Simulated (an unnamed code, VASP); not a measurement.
# Cross-check of MgO between VASP and the unnamed code

Wanted: the spread between two codes on one cell, functional and k mesh.

Calculated with the unnamed code; plane waves, with VASP 6.6.1 beside it; elastic constants at PBEsol.

**1. The starting structure**

It takes space group Fm-3m (No. 225, cubic). Conventional cell: a = 4.209 Å, b = 4.209 Å, c = 4.209 Å, α = 90.00°, β = 90.00°, γ = 90.00°. Nearest to Mg lie 6 O at 2.10 Å. O has 6 Mg at 2.10 Å nearest. Farther neighbours and most contacts between anions are not listed.

**2. The unnamed code: elastic constants, PBEsol**

The unnamed code runs on its default PAW (the set named soft_2) files.

Elastic constants are differences of stresses under small strains, so they test the stress and the mesh.

input.yaml

```yaml
crystal:
  lattice:
    - [0.0, 2.1043476464, 2.1043476464]
    - [2.1043476464, 0.0, 2.1043476464]
    - [2.1043476464, 2.1043476464, 0.0]
  atoms:
    - { symbol: Mg, position: [0.0, 0.0, 0.0] }
    - { symbol: O, position: [0.5, 0.5, 0.5] }
hamiltonian:
  xc: pbesol
  pseudopotentials: { kind: paw }
kpoints:
  mp_grid: { grid: [10, 10, 10] }
scf:
  occupations: { method: gaussian, width: 0.03 }
elastic:
  mode: relaxed_ion
  stencil: two_point
output:
  forces: true
  stress: true
```

On the command line:

```sh
> dft run input.yaml --threads 4 --pin off --max-ram 9216MiB --backend cpu --events-out ev --progress --plain --runs-dir out
```

Numbers of over 12 decimals in the logs are rounded to 6 here.

What it wrote:

```text
Engine: dft, aarch64-unknown-linux-gnu
Pseudopotentials: kind: paw
Pseudopotential: Mg, paw, valence charge 10, recommended cutoff 420 eV (normal), Mg.paw
Pseudopotential: O, paw, valence charge 6, recommended cutoff 420 eV (normal), O.paw
Functional definition: PBEsol
  exchange = pbesol_x
  correlation = pbesol_c
Crystal: 2 atoms, lattice volume = 18.637 Å³
Basis set: ecut = 420 eV, 339 PW (Γ), exchange–correlation on 40×40×40 points (8 copies of the dense FFT grid, shifted against one another)
Bands: 12, of which v1, the nominal top of the filled ones, is band 8 counted from 1 (7 counted from 0)
Symmetry: 48 space group operations
Space group: Fm-3m (ITA 225), of the structure as read, at distance tolerance 2.7e-5 Å
k-points: 47 of 1000
Non-local potential: Mg, projectors of the file, l = 0: 3, l = 1: 2, l = 2: 1
Non-local potential: O, projectors of the file, l = 0: 2, l = 1: 2, l = 2: 1
PAW form: soft (Blöchl's): semilocal exchange-correlation on the pseudo side does not see the compensation charge
PAW frozen core: Mg, regenerated for the run's functional, and the local potential with it (the file was generated under x = pbe(κ = 0.804, μ = 0.219515), c = pbe(β = 0.066725))
PAW frozen core: O, regenerated for the run's functional, and the local potential with it (the file was generated under x = pbe(κ = 0.804, μ = 0.219515), c = pbe(β = 0.066725))
PAW one-centre angular grid: Mg, 110 points (default); XC on 64 Gauss nodes
PAW one-centre angular grid: O, 110 points (default); XC on 64 Gauss nodes
Initial density: superposition of atomic densities (neutral atoms: chi_scale 0, normalization atom), corrected by the library's trained network
Initial wavefunctions: pseudopotential atomic-orbital guess
Functional: x = pbesol(κ = 0.804, μ = 0.123457), c = pbesol(β = 0.046)
SCF iter   1: F=—  HF=-2475.880515 eV  |F-HF|=—  |Δ(HF+E_count)|=         —  Δρ=1.46e-2  dr2=3.15e-2  ethr=1.77e-3  ⟨swp⟩=5.8  Hψ=3262  notcnv=0
preconditioner: auto → none  [insulator: Δε(μ)=4.532 eV  Ē_g=18.318 eV  σ=0.030 eV  W_gap=1.00  n_scr=8 (ndim 8)  ℏωp=24.3 eV  f_vac=0.000  D(μ)=0.00/eV (n_scr^D=0)  ε∞_Penn≈2.8]
SCF iter   2: F=—  HF=-2475.872018 eV  |F-HF|=—  |Δ(HF+E_count)|=   8.50e-3  Δρ=4.11e-3  dr2=3.07e-3  ethr=1.97e-4  ⟨swp⟩=2.0  Hψ=1111  notcnv=0
SCF iter   3: F=—  HF=-2475.871244 eV  |F-HF|=—  |Δ(HF+E_count)|=   7.74e-4  Δρ=6.62e-4  dr2=4.40e-5  ethr=1.92e-5  ⟨swp⟩=2.0  Hψ=847  notcnv=0
SCF iter   4: F=—  HF=-2475.871224 eV  |F-HF|=—  |Δ(HF+E_count)|=   2.00e-5  Δρ=1.11e-4  dr2=8.76e-7  ethr=2.75e-7  ⟨swp⟩=2.7  Hψ=920  notcnv=0
SCF iter   5: F=—  HF=-2475.871224 eV  |F-HF|=—  |Δ(HF+E_count)|=   2.05e-7  Δρ=3.59e-5  dr2=9.44e-8  ethr=5.47e-9  ⟨swp⟩=2.0  Hψ=771  notcnv=0
SCF iter   6: F=—  HF=-2475.871224 eV  |F-HF|=—  |Δ(HF+E_count)|=   4.83e-8  Δρ=3.80e-6  dr2=1.35e-9  ethr=5.90e-10  ⟨swp⟩=2.0  Hψ=940  notcnv=0
SCF iter   7: F=—  HF=-2475.871224 eV  |F-HF|=—  |Δ(HF+E_count)|=  2.02e-10  Δρ=3.18e-7  dr2=1.06e-11  ethr=8.41e-12  ⟨swp⟩=2.0  Hψ=694  notcnv=0
SCF iter   8: F=-2475.871224 eV  HF=-2475.871224 eV  |F-HF|=4.55e-13  |Δ(HF+E_count)|=  2.73e-12  Δρ=2.91e-8  dr2=7.51e-14  ethr=1.00e-12  ⟨swp⟩=3.5  Hψ=2266  notcnv=0
SCF 1 converged in 8 iterations: F = -2475.871224 eV  dr2 = 7.51e-14
  greatest PAW one-centre occupation: 1.000 electrons in one spin orbital (limit 2), on the Mg atom at site 0 (counted from 0), in its partial waves of l = 0
Crystal: 2 atoms, lattice volume = 18.600 Å³
Symmetry: 16 space group operations
k-points: 102 of 1000
Initial density: handed on by an earlier stage of this run
Initial wavefunctions: those handed on with the density
iter 1 solved again at ethr=5.44e-8 eV; its pass at ethr=3.10e-3 eV (dr2=8.70e-6 eV) is discarded
SCF iter   1: F=—  HF=-2475.871059 eV  |F-HF|=—  |Δ(HF+E_count)|=         —  Δρ=2.82e-4  dr2=1.10e-5  ethr=5.44e-8  ⟨swp⟩=2.0  Hψ=8621  notcnv=0
preconditioner: auto → none  [insulator: Δε(μ)=4.675 eV  Ē_g=18.451 eV  σ=0.030 eV  W_gap=1.00  n_scr=8 (ndim 8)  ℏωp=24.4 eV  f_vac=0.000  D(μ)=0.00/eV (n_scr^D=0)  ε∞_Penn≈2.7]
[...]
SCF 2 converged in 7 iterations: F = -2475.871040 eV  dr2 = 9.49e-17
Crystal: 2 atoms, lattice volume = 18.675 Å³
[...]
preconditioner: auto → none  [insulator: Δε(μ)=4.635 eV  Ē_g=18.404 eV  σ=0.030 eV  W_gap=1.00  n_scr=8 (ndim 8)  ℏωp=24.3 eV  f_vac=0.000  D(μ)=0.00/eV (n_scr^D=0)  ε∞_Penn≈2.7]
[...]
SCF 3 converged in 5 iterations: F = -2475.871329 eV  dr2 = 2.59e-14
Symmetry: 8 space group operations
k-points: 171 of 1000
[...]
preconditioner: auto → none  [insulator: Δε(μ)=4.650 eV  Ē_g=18.427 eV  σ=0.030 eV  W_gap=1.00  n_scr=8 (ndim 8)  ℏωp=24.3 eV  f_vac=0.000  D(μ)=0.00/eV (n_scr^D=0)  ε∞_Penn≈2.7]
[...]
SCF iter   4: F=—  HF=-2475.871228 eV  |F-HF|=—  |Δ(HF+E_count)|=  2.66e-10  Δρ=8.81e-7  dr2=5.55e-11  ethr=6.77e-12  ⟨swp⟩=2.0  Hψ=3249  notcnv=0
SCF iter   5: F=—  HF=-2475.871228 eV  |F-HF|=—  |Δ(HF+E_count)|=  2.14e-11  Δρ=1.24e-7  dr2=1.12e-12  ethr=3.47e-13 (applied; sched 1.00e-12)  ⟨swp⟩=2.2  Hψ=3226  notcnv=0
SCF iter   6: F=-2475.871228 eV  HF=-2475.871228 eV  |F-HF|=4.55e-13  |Δ(HF+E_count)|=  1.36e-12  Δρ=1.00e-8  dr2=5.73e-15  ethr=1.00e-12  ⟨swp⟩=4.6  Hψ=6997  notcnv=0
SCF 4 converged in 6 iterations: F = -2475.871228 eV  dr2 = 5.73e-15
iter 1 solved again at ethr=1.21e-11 eV; its pass at ethr=3.10e-3 eV (dr2=1.94e-9 eV) is discarded
SCF iter   1: F=—  HF=-2475.871242 eV  |F-HF|=—  |Δ(HF+E_count)|=         —  Δρ=9.06e-6  dr2=1.93e-9  ethr=1.21e-11  ⟨swp⟩=2.8  Hψ=14493  notcnv=0
SCF iter   2: F=—  HF=-2475.871228 eV  |F-HF|=—  |Δ(HF+E_count)|=   1.39e-5  Δρ=4.34e-6  dr2=4.76e-10  ethr=1.20e-11  ⟨swp⟩=2.4  Hψ=3872  notcnv=0
SCF iter   3: F=—  HF=-2475.871228 eV  |F-HF|=—  |Δ(HF+E_count)|=  7.33e-10  Δρ=1.06e-6  dr2=5.78e-11  ethr=2.98e-12  ⟨swp⟩=2.0  Hψ=3420  notcnv=0
SCF iter   4: F=—  HF=-2475.871228 eV  |F-HF|=—  |Δ(HF+E_count)|=  3.82e-11  Δρ=3.28e-7  dr2=6.49e-12  ethr=3.61e-13 (applied; sched 1.00e-12)  ⟨swp⟩=2.2  Hψ=3267  notcnv=0
SCF iter   5: F=—  HF=-2475.871228 eV  |F-HF|=—  |Δ(HF+E_count)|=  1.36e-12  Δρ=5.34e-8  dr2=1.24e-13  ethr=4.06e-14 (applied; sched 1.00e-12)  ⟨swp⟩=2.0  Hψ=3376  notcnv=0
SCF iter   6: F=-2475.871228 eV  HF=-2475.871228 eV  |F-HF|=4.55e-13  |Δ(HF+E_count)|=  4.55e-13  Δρ=3.94e-9  dr2=1.15e-15  ethr=1.00e-12  ⟨swp⟩=4.0  Hψ=6541  notcnv=0
SCF 5 converged in 6 iterations: F = -2475.871228 eV  dr2 = 1.15e-15
SCF converged after 8 iterations
Free energy (F): -2475.871224 eV
Harris-Foulkes:  -2475.871224 eV  (|F-HF|=4.55e-13)
Internal energy: -2475.871224 eV  (E = F + TS)
E sigma→0 (E₀):  -2475.871224 eV
Fermi energy:    10.371967 eV
--- Per-component energies (eV) ---
  E_band       = -291.614733
  E_kinetic    = 255.056441
  E_local      = -1599.463602  (includes V_loc(G=0)·N_el)
  E_nonlocal   = 143.752027
  E_hartree    = 552.105889
  E_xc         = -103.938580
  E_vxc        = -133.928231  (∫ρ·V_xc dr)
  E_paw        = -433.081955  (= ΣΔE_a)
  E_vpaw       = -61.245665  (= ΣTr[D̂ρ^β])
  E_aug_tail   = 0.002515  (compensation charges beyond the density's cutoff)
  E_ewald      = -1290.398109
  E_core_change = 0.094150  (= ΣΔE_core)
  E_smearing   = -0.000000  (= −TS)
  E_closure    = -0.000000  (closes the sum)
  Σ components = -2475.871224   (vs F -2475.871224, Δ=0.00e0)
--- Forces (eV/Å), atoms counted from 1 ---
  atom   1  Mg    -0.00000000     0.00000000    -0.00000000
  atom   2  O      0.00000000     0.00000000    -0.00000000
  max |Σ_I F_I| component: 1.56e-29 eV/Å
--- Stress (GPa, compression-positive) ---
        0.611968      -0.000000       0.000000
        0.000000       0.611968       0.000000
        0.000000      -0.000000       0.611968
  P = ⅓ Tr σ = 0.6120 GPa (6.120 kbar)
--- Band table (eV; the first three rows and the last of 47) ---
  k-point 0: bands = [... 4 lower, -9.1635, 8.0433, 8.0433, 8.0433, 12.7004, 23.7315, 23.7315, 23.7315]
  k-point 1: bands = [... 4 lower, -9.0518, 7.3803, 7.9749, 7.9749, 13.3342, 22.4527, 23.9710, 23.9710]
  k-point 2: bands = [... 4 lower, -8.7448, 6.0423, 7.8016, 7.8016, 14.5273, 20.9361, 24.4564, 24.4564]
  k-point 46: bands = [... 4 lower, -7.5233, 4.6683, 5.4834, 6.2882, 18.9153, 19.8210, 20.1148, 23.8859]
--- Elastic constants: 2 strain directions × 2 members + reference (group order 48) ---
  dense FFT box of the reference and of every strained cell: 20×20×20
  strains applied: 11, 23; error gains: componentwise 1.00 (the most a stress slope's error grows in a printed constant), spectral 1.73 (1 for all six strains in a standard setting)
  C = ∂σ_k/∂η_j (tension-positive GPa; Voigt order 11 22 33 23 13 12):
       298.487     90.846     90.846      0.000      0.000     -0.000
        90.846    298.487     90.846     -0.000      0.000      0.000
        90.846     90.846    298.487      0.000     -0.000     -0.000
         0.000     -0.000     -0.000    145.306      0.000     -0.000
         0.000     -0.000     -0.000     -0.000    145.306      0.000
         0.000     -0.000     -0.000      0.000     -0.000    145.306
  reference stress σ⁰ (GPa):     -0.612     -0.612     -0.612      0.000     -0.000     -0.000
  C* (energy form; C + prestress term) asymmetry max|C*_kj − C*_jk| = 5.684e-14 GPa — a small one proves nothing (zero by symmetry where the batch's group is 432, −43m or m−3m); a large one is finite-difference/SCF noise where every solve meets its electron count
  moduli (Voigt/Reuss/Hill, GPa): K = 160.06/160.06/160.06   G = 128.71/125.28/127.00   E = 301.30   ν = 0.186
  mechanically stable: yes (min eigenvalue of sym C = 145.31 GPa)
  strain η (Voigt 11):  stress-route row diagonal C_11 = 298.49 GPa, energy-path curvature d²(F+E_count+ΔE)/dδ²/Ω₀ = 300.07 GPa
         δ    σ_11 (GPa)             F (eV)   n_scf  n_hpsi   n_pw
    -2.000e-3      -1.2173       -2475.8710405       7   22892    372   relax 0 steps, max|allowed force component| 1.70e-30 eV/Å
     2.000e-3      -0.0234       -2475.8713291       5   21242    377   relax 0 steps, max|allowed force component| 1.24e-29 eV/Å
  strain η (Voigt 23):  stress-route row diagonal C_44 = 145.31 GPa, energy-path curvature d²(F+E_count+ΔE)/dδ²/Ω₀ = 146.71 GPa
         δ    σ_23 (GPa)             F (eV)   n_scf  n_hpsi   n_pw
    -2.000e-3      -0.2906       -2475.8712279       6   37113    373   relax 0 steps, max|allowed force component| 1.22e-29 eV/Å
     2.000e-3       0.2906       -2475.8712279       6   37361    373   relax 0 steps, max|allowed force component| 3.40e-30 eV/Å
```

Elapsed: 2.5 s, on 4 threads of Arm Neoverse V2, shared host; peak memory 0.29 GiB.

The column dr2 measures how far the density is from self-consistency, as an energy; F and HF (Harris–Foulkes) agree once it is small.

The run ends at a pressure of 0.61 GPa.

(Part 1 of 2 ends here.)

[Lines on the potential files, build, host, timing and source positions are cut from VASP's logs without a mark.]

[Logs are printed without paths, hosts, clocks, repeated set-up lines and the standing remarks that a program may print on its own settings, such as how far it seeks lower states.]

[Hosts, paths, dates, database ids (printed as entryN), source tags and the programs' standing remarks are cut or masked in the printed files.]
